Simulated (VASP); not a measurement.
# BaScO2F (P4/mmm) in VASP: a series of runs

Runs on BaScO2F. Level: PBEsol. Tasks: single point.

All numbers are computed with VASP 6.6.1; they aren't measurements. Logs are shortened: lines on timing, memory, paths and dates and some standing lists are left out, and cuts for length are marked.

## Step 1: The cell of the first run

The structure is tetragonal, space group P4/mmm (No. 123). The conventional cell has a = 4.544 Å, b = 4.544 Å, c = 3.874 Å, α = 90.00°, β = 90.00°, γ = 90.00°. Within 3.9 Å of Ba (site symmetry 4/mmm) lie 8 O at 2.99 Å and 4 F at 3.21 Å and 8 Sc at 3.75 Å and 2 Ba at 3.87 Å. Within 2.6 Å of Sc (site symmetry 4/mmm) lie 2 F at 1.94 Å and 4 O at 2.27 Å. Within 3.0 Å of O (site symmetry mmm) lie 2 Sc at 2.27 Å and 4 Ba at 2.99 Å and 4 F at 2.99 Å. Within 2.6 Å of F (site symmetry 4/mmm) lie 2 Sc at 1.94 Å.

## Step 2: Single point, PBEsol (strain +0.080 along x and y, -0.080 along z)

INCAR

```
  PREC = Accurate
  ENCUT = 520
  EDIFF = 1E-6
  ISMEAR = 0
  SIGMA = 0.05
  LREAL = False
  LASPH = True
  NELM = 60
  ALGO = Normal
  ISIF = 2
  LWAVE = False
  LCHARG = False
  GGA = PS
  NBANDS = 28
```

KPOINTS

```
Automatic mesh
0
Gamma
  6 6 6
```

POSCAR

```
BaScO2F
1.0
    4.5435027600      0.0000000000      0.0000000000
    0.0000000000      4.5435027600      0.0000000000
    0.0000000000      0.0000000000      3.8744999600
Ba Sc O F
1 1 2 1
Direct
    0.5000000000      0.5000000000      0.5000000000
    0.0000000000      0.0000000000      0.0000000000
    0.5000000000      0.0000000000      0.0000000000
    0.0000000000      0.5000000000      0.0000000000
    0.0000000000      0.0000000000      0.5000000000
```

Potentials or basis: VASP PAW PBE potentials, release 64 (Ba_sv, Sc_sv, O, F).

On the command line:

```console
$ cat potpaw_PBE.64/Ba_sv/POTCAR potpaw_PBE.64/Sc_sv/POTCAR potpaw_PBE.64/O/POTCAR potpaw_PBE.64/F/POTCAR > POTCAR
$ mpirun -np 1 vasp_std > vasp.out
```

OUTCAR:

```text
PREC = Accurate
   ENCUT = 520
   EDIFF = 1E-6
   ISMEAR = 0
   LREAL = False
   LASPH = True
   NELM = 60
   ISIF = 2
   GGA = PS

 ion  position               nearest neighbor table
   1  0.500  0.500  0.500-   3 2.99   4 2.99   3 2.99   4 2.99   3 2.99   3 2.99   4 2.99   4 2.99
                             5 3.21   5 3.21   5 3.21   5 3.21   2 3.75   2 3.75   2 3.75   2 3.75
   2  0.000  0.000  0.000-   5 1.94   5 1.94   3 2.27   4 2.27   4 2.27   3 2.27   1 3.75   1 3.75
                             1 3.75   1 3.75   1 3.75   1 3.75   1 3.75   1 3.75
   3  0.500  0.000  0.000-   2 2.27   2 2.27   1 2.99   1 2.99   1 2.99   1 2.99
   4  0.000  0.500  0.000-   2 2.27   2 2.27   1 2.99   1 2.99   1 2.99   1 2.99
   5  0.000  0.000  0.500-   2 1.94   2 1.94   1 3.21   1 3.21   1 3.21   1 3.21

  LATTYP: Found a simple tetragonal cell.
 ALAT       =     4.5435027600
 C/A-ratio  =     0.8527561586

  Lattice vectors:

 A1 = (   4.5435027600,   0.0000000000,   0.0000000000)
 A2 = (   0.0000000000,   4.5435027600,   0.0000000000)
 A3 = (   0.0000000000,   0.0000000000,   3.8744999600)

Analysis of symmetry for initial positions (statically):
=====================================================================
 Subroutine PRICEL returns:
 Original cell was already a primitive cell.

 Routine SETGRP: Setting up the symmetry group for a
 simple tetragonal supercell.

 Subroutine GETGRP returns: Found 16 space group operations
 (whereof 16 operations were pure point group operations)
 out of a pool of 16 trial point group operations.

The static configuration has the point symmetry D_4h.

Analysis of symmetry for dynamics (positions and initial velocities):
=====================================================================
 Subroutine PRICEL returns:
 Original cell was already a primitive cell.

 Routine SETGRP: Setting up the symmetry group for a
 simple tetragonal supercell.

 Subroutine GETGRP returns: Found 16 space group operations
 (whereof 16 operations were pure point group operations)
 out of a pool of 16 trial point group operations.

The dynamic configuration has the point symmetry D_4h.

 Subroutine INISYM returns: Found 16 space group operations
 (whereof 16 operations are pure point group operations),
 and found     1 'primitive' translations

----------------------------------------------------------------------------------------

                                     Primitive cell

  volume of cell :      79.9829

  direct lattice vectors                    reciprocal lattice vectors
     4.543502760  0.000000000  0.000000000     0.220094507  0.000000000  0.000000000
     0.000000000  4.543502760  0.000000000     0.000000000  0.220094507  0.000000000
     0.000000000  0.000000000  3.874499960     0.000000000  0.000000000  0.258097822

  length of vectors
     4.543502760  4.543502760  3.874499960     0.220094507  0.220094507  0.258097822

  position of ions in fractional coordinates (direct lattice)
     0.500000000  0.500000000  0.500000000
     0.000000000  0.000000000  0.000000000
     0.500000000  0.000000000  0.000000000
     0.000000000  0.500000000  0.000000000
     0.000000000  0.000000000  0.500000000

  ion indices of the primitive-cell ions
   primitive index   ion index
                 1           1
                 2           2
                 3           3
                 4           4
                 5           5

----------------------------------------------------------------------------------------

 KPOINTS: Automatic mesh

Automatic generation of k-mesh.
 Grid dimensions read from file:
 generate k-points for:    6    6    6

 Generating k-lattice:

  Cartesian coordinates                     Fractional coordinates (reciprocal lattice)
     0.036682418  0.000000000  0.000000000     0.166666667  0.000000000  0.000000000
     0.000000000  0.036682418  0.000000000     0.000000000  0.166666667  0.000000000
     0.000000000  0.000000000  0.043016304     0.000000000  0.000000000  0.166666667

  Length of vectors
     0.036682418  0.036682418  0.043016304

  Shift w.r.t. Gamma in fractional coordinates (k-lattice)
     0.000000000  0.000000000  0.000000000

 Subroutine IBZKPT returns following result:
 ===========================================

 Found     40 irreducible k-points:

 Following reciprocal coordinates:
            Coordinates               Weight
  0.000000  0.000000  0.000000      1.000000
  0.166667  0.000000  0.000000      4.000000
  0.333333  0.000000  0.000000      4.000000
  0.500000  0.000000  0.000000      2.000000
  0.166667  0.166667  0.000000      4.000000
  0.333333  0.166667  0.000000      8.000000
[... 16 lines left out ...]
  0.333333  0.000000  0.333333      8.000000
  0.500000  0.000000  0.333333      4.000000
 [... further k-points ...]
   k-points           NKPTS =     40   k-points in BZ     NKDIM =     40   number of bands    NBANDS=     28
   number of dos      NEDOS =    301   number of ions     NIONS =      5
   total plane-waves  NPLWV =  38880
   dimension x,y,z NGX =    36 NGY =   36 NGZ =   30
   dimension x,y,z NGXF=    72 NGYF=   72 NGZF=   60
   ions per type =               1   1   2   1
   NGX,Y,Z   is equivalent  to a cutoff of  13.17, 13.17, 12.87 a.u.
   NGXF,Y,Z  is equivalent  to a cutoff of  26.34, 26.34, 25.74 a.u.
 SYSTEM =  unknown system
   PREC   = accura    normal or accurate (medium, high low for compatibility)
   ISTART =      0    job   : 0-new  1-cont  2-samecut
   ICHARG =      2    charge: 1-file 2-atom 10-const
   ISPIN  =      1    spin polarized calculation?
   LNONCOLLINEAR =      F non collinear calculations
   LSORBIT =      F    spin-orbit coupling
   LASPH  =      T    aspherical Exc in radial PAW
   ENCUT  =  520.0 eV  38.22 Ry    6.18 a.u.   8.45  8.45  7.20*2*pi/ulx,y,z
   NELM   =     60;   NELMIN=  2; NELMDL= -5     # of ELM steps
   EDIFF  = 0.1E-05   stopping-criterion for ELM
   LREAL  =      F    real-space projection
   EDIFFG = 0.1E-04   stopping-criterion for IOM
   NSW    =      0    number of steps for IOM
   IBRION =     -1    ionic relax: 0-MD 1-quasi-New 2-CG
   NFREE  =      0    steps in history (QN), initial steepest desc. (CG)
   ISIF   =      2    stress and relaxation
   ISYM   =      2    0-nonsym 1-usesym 2-fastsym
   POTIM  = 0.5000    time-step for ionic-motion
   TEBEG  =    0.0;   TEEND  =   0.0 temperature during run
   PSTRESS=    0.0 pullay stress
   NELECT =      40.0000    total number of electrons
   NUPDOWN=      -1.0000    fix difference up-down
   EMIN   =  10.00;   EMAX   =-10.00  energy-range for DOS
   EFERMI =   0.00;   METHOD = LEGACY
   ISMEAR =     0;   SIGMA  =   0.05  broadening in eV -4-tet -1-fermi 0-gaus
   EFERMI_NEDOS =   21; number of points for ismear=-14 and -15
   IALGO  =     38    algorithm
   IMIX   =      4    mixing-type and parameters
     AMIX     =   0.40;   BMIX     =  1.00
     AMIX_MAG =   1.60;   BMIX_MAG =  1.00
  volume/ion in A,a.u.               =      16.00       107.95
  Fermi-wavevector in a.u.,A,eV,Ry     =   1.299458  2.455620 22.974694  1.688592
  Thomas-Fermi vector in A             =   2.430721
   LORBIT       =      0    0 simple, 1 ext, 2 COOP (PROOUT), +10 PAW based schemes
   GGA     = PS    functional components
   LHFCALC =     F    Hartree Fock is set to
   AEXX    =    0.0000 exact exchange contribution
   IVDW    =     0    specifies the selected vdW correction
   LEPSILON=     F    determine dielectric tensor
   LRPA    =     F    only Hartree local field effects (RPA)
 non-spin polarized calculation
 Gauss-broadening in eV      SIGMA  =   0.05
  energy-cutoff  :      520.00
  volume of cell :       79.98
 maximum number of plane-waves:      2182
 NGX is ok and might be reduce to    36
   NGX = 17   NGY = 17   NGZ = 15

 number of electron      40.0000021 magnetization

 Free energy of the ion-electron system (eV)
  ---------------------------------------------------
  ext. energy  EPLUGINS =         0.00000000
  ---------------------------------------------------
  free energy    TOTEN  =       -37.32499039 eV

  energy without entropy =      -37.32499039  energy(sigma->0) =      -37.32499039

 E-fermi :   2.3227     XC(G=0): -10.2881

 val. band max:        1.9715652172   @ k =   0.5000   0.5000   0.5000
 cond. band min:       4.7327234296   @ k =   0.0000   0.0000   0.0000
 fundamental gap:      2.7611582123
 Fermi energy:         2.3226634926

 k-point     1 :       0.0000    0.0000    0.0000
  band No.  band energies     occupation
      1     -46.3500      2.00000
      2     -25.4487      2.00000
      3     -24.9427      2.00000
      4     -24.9427      2.00000
      5     -23.9380      2.00000
      6     -22.4040      2.00000
[... 20 lines left out ...]
     27       7.0241      0.00000
     28       7.2764      0.00000

 k-point     2 :       0.1667    0.0000    0.0000
  band No.  band energies     occupation
      1     -46.3499      2.00000
      2     -25.4485      2.00000
      3     -24.9537      2.00000
      4     -24.9424      2.00000
      5     -23.9260      2.00000
      6     -22.4100      2.00000
[... 20 lines left out ...]
     27       7.3871      0.00000
     28       7.4375      0.00000

 k-point     3 :       0.3333    0.0000    0.0000
  band No.  band energies     occupation
      1     -46.3497      2.00000
      2     -25.4481      2.00000
      3     -24.9753      2.00000
      4     -24.9419      2.00000
      5     -23.9019      2.00000
      6     -22.4226      2.00000
[... 20 lines left out ...]
     27       7.7953      0.00000
     28       8.5343      0.00000

 k-point     4 :       0.5000    0.0000    0.0000
  band No.  band energies     occupation
      1     -46.3495      2.00000
      2     -25.4479      2.00000
      3     -24.9859      2.00000
      4     -24.9416      2.00000
      5     -23.8898      2.00000
      6     -22.4288      2.00000
[... 578 lines left out ...]
     27       8.4427      0.00000
     28       8.5641      0.00000

 k-point    23 :       0.3333    0.0000    0.3333
  band No.  band energies     occupation
      1     -46.3418      2.00000
      2     -26.1987      2.00000
      3     -24.9627      2.00000
      4     -24.9349      2.00000
      5     -23.8411      2.00000
      6     -21.1859      2.00000
[... 20 lines left out ...]
     27       8.6822      0.00000
     28       8.8802      0.00000

 k-point    24 :       0.5000    0.0000    0.3333
  band No.  band energies     occupation
      1     -46.3417      2.00000
      2     -26.1973      2.00000
      3     -24.9716      2.00000
      4     -24.9346      2.00000
      5     -23.8374      2.00000
      6     -21.1882      2.00000
[... 20 lines left out ...]
     27       8.7392      0.00000
     28       9.5413      0.00000

 [... further k-points ...]

------------------------ aborting loop because EDIFF is reached ----------------------------------------

  FORCE on cell =-STRESS in cart. coord.  units (eV):
  Direction    XX          YY          ZZ          XY          YZ          ZX
  --------------------------------------------------------------------------------------
  -------------------------------------------------------------------------------------
  Total       -8.7637255     -8.7637255      4.8308714      0.0000000      0.0000000      0.0000000
  in kB     -175.5505093   -175.5505093     96.7695692      0.0000000      0.0000000      0.0000000
  external PRESSURE =     -84.7771498 kB  Pullay stress =       0.0000000 kB

 VOLUME and BASIS-vectors are now :
 -----------------------------------------------------------------------------
  energy-cutoff  :      520.00
  volume of cell :       79.98
      direct lattice vectors                 reciprocal lattice vectors
     4.543502760  0.000000000  0.000000000     0.220094507  0.000000000  0.000000000
     0.000000000  4.543502760  0.000000000     0.000000000  0.220094507  0.000000000
     0.000000000  0.000000000  3.874499960     0.000000000  0.000000000  0.258097822

 POSITION                                       TOTAL-FORCE (eV/Angst)
 -----------------------------------------------------------------------------------
      2.27175      2.27175      1.93725         0.000000      0.000000      0.000000
      0.00000      0.00000      0.00000         0.000000      0.000000      0.000000
      2.27175      0.00000      0.00000         0.000000      0.000000      0.000000
      0.00000      2.27175      0.00000         0.000000      0.000000      0.000000
      0.00000      0.00000      1.93725         0.000000      0.000000      0.000000
 -----------------------------------------------------------------------------------
    total drift:                                0.000000      0.000000     -0.000000

  FREE ENERGIE OF THE ION-ELECTRON SYSTEM (eV)
  ---------------------------------------------------
  free  energy   TOTEN  =       -37.3249903930 eV

  energy  without entropy=      -37.3249903930  energy(sigma->0) =      -37.32499039
```

It took 49 s on 1 thread of Intel Xeon Platinum 8488C (Sapphire Rapids), shared host; peak memory 0.25 GiB.

What came out:

```yaml
Free_energy: -37.3250 eV
Pressure: -8.5 GPa
Band_gap_on_the_k_mesh: 2.76 eV (least direct gap 2.98 eV)
```

Stress tensor (GPa, compression positive):
```
-17.56   0.00   0.00
  0.00 -17.56   0.00
  0.00   0.00   9.68
```

Caveat: the cell differs from its parent crystal (strain +0.080 along x and y, -0.080 along z); the cell stands under tension; the PAW data sets were made with another functional, which shifts forces and pressure a little; spin-orbit coupling is left out, which moves the levels of the heavy elements.

## Step 3: Single point, PBEsol (strain +0.000 along x and y, +0.080 along z)

INCAR

```
SYSTEM = BaScO2F
  ALGO = Normal
  EDIFF = 1E-6
  ENCUT = 520
  GGA = PS
  ISIF = 2
  ISMEAR = 0
  LASPH = .TRUE.
  LCHARG = .FALSE.
  LREAL = .FALSE.
  LWAVE = .FALSE.
  NBANDS = 28
  NELM = 60
  PREC = Accurate
  SIGMA = 0.05
```

KPOINTS

```
k-points
0
G
  6 6 6
  0 0 0
```

POSCAR, as its differences from that of step 2:

```diff
@@ -2,5 +2,5 @@
 1.0
-    4.5435027600      0.0000000000      0.0000000000
-    0.0000000000      4.5435027600      0.0000000000
-    0.0000000000      0.0000000000      3.8744999600
+    4.2069470000      0.0000000000      0.0000000000
+    0.0000000000      4.2069470000      0.0000000000
+    0.0000000000      0.0000000000      4.5483260400
 Ba Sc O F
```

Potentials or basis: VASP PAW PBE potentials, release 64 (Ba_sv, Sc_sv, O, F).

On the command line:

```console
$ cat potpaw_PBE.64/Ba_sv/POTCAR potpaw_PBE.64/Sc_sv/POTCAR potpaw_PBE.64/O/POTCAR potpaw_PBE.64/F/POTCAR > POTCAR
$ mpirun -np 1 vasp_std > vasp.out
```

Wall time 46 s (1 thread of Intel Xeon Platinum 8488C (Sapphire Rapids), shared host); peak memory 0.25 GiB.

Results (log left out):

- Free energy: -37.8790 eV
- Pressure: -10.1 GPa
- Band gap on the k mesh: 2.49 eV (least direct gap 2.97 eV)

Stress tensor (GPa, compression positive):
```
 -7.48   0.00   0.00
  0.00  -7.48   0.00
  0.00   0.00 -15.46
```

Levels at points of the mesh, in eV from the valence-band top:
```tsv
k point	band 16	band 17	band 18	band 19	band 20	band 21	band 22	band 23	band 24	band 25
(0.00, 0.00, 0.00)	-1.84	-1.47	-1.27	-0.47	-0.47	2.49	2.64	2.64	2.79	3.12
(0.50, 0.00, 0.00)	-1.99	-1.91	-1.78	-1.66	-1.31	3.04	3.95	4.05	4.47	4.78
(0.50, 0.50, 0.00)	-3.57	-3.04	-2.59	-2.59	-0.05	3.28	4.46	4.46	5.27	5.92
(0.00, 0.00, 0.50)	-2.24	-2.24	-1.90	-0.58	-0.58	3.42	3.50	3.50	4.20	4.26
(0.50, 0.00, 0.50)	-2.09	-2.07	-1.47	-1.37	-1.19	3.30	4.56	4.71	4.77	4.95
(0.50, 0.50, 0.50)	-3.03	-2.74	-1.70	-1.70	0.00	3.69	4.48	4.48	4.73	4.73
```

Caveat: the cell differs from its parent crystal (strain +0.000 along x and y, +0.080 along z); the cell stands under tension; the PAW data sets were made with another functional, which shifts forces and pressure a little; spin-orbit coupling is left out, which moves the levels of the heavy elements. A k mesh can miss the band edges.

(Continued in part 2 of 2.)
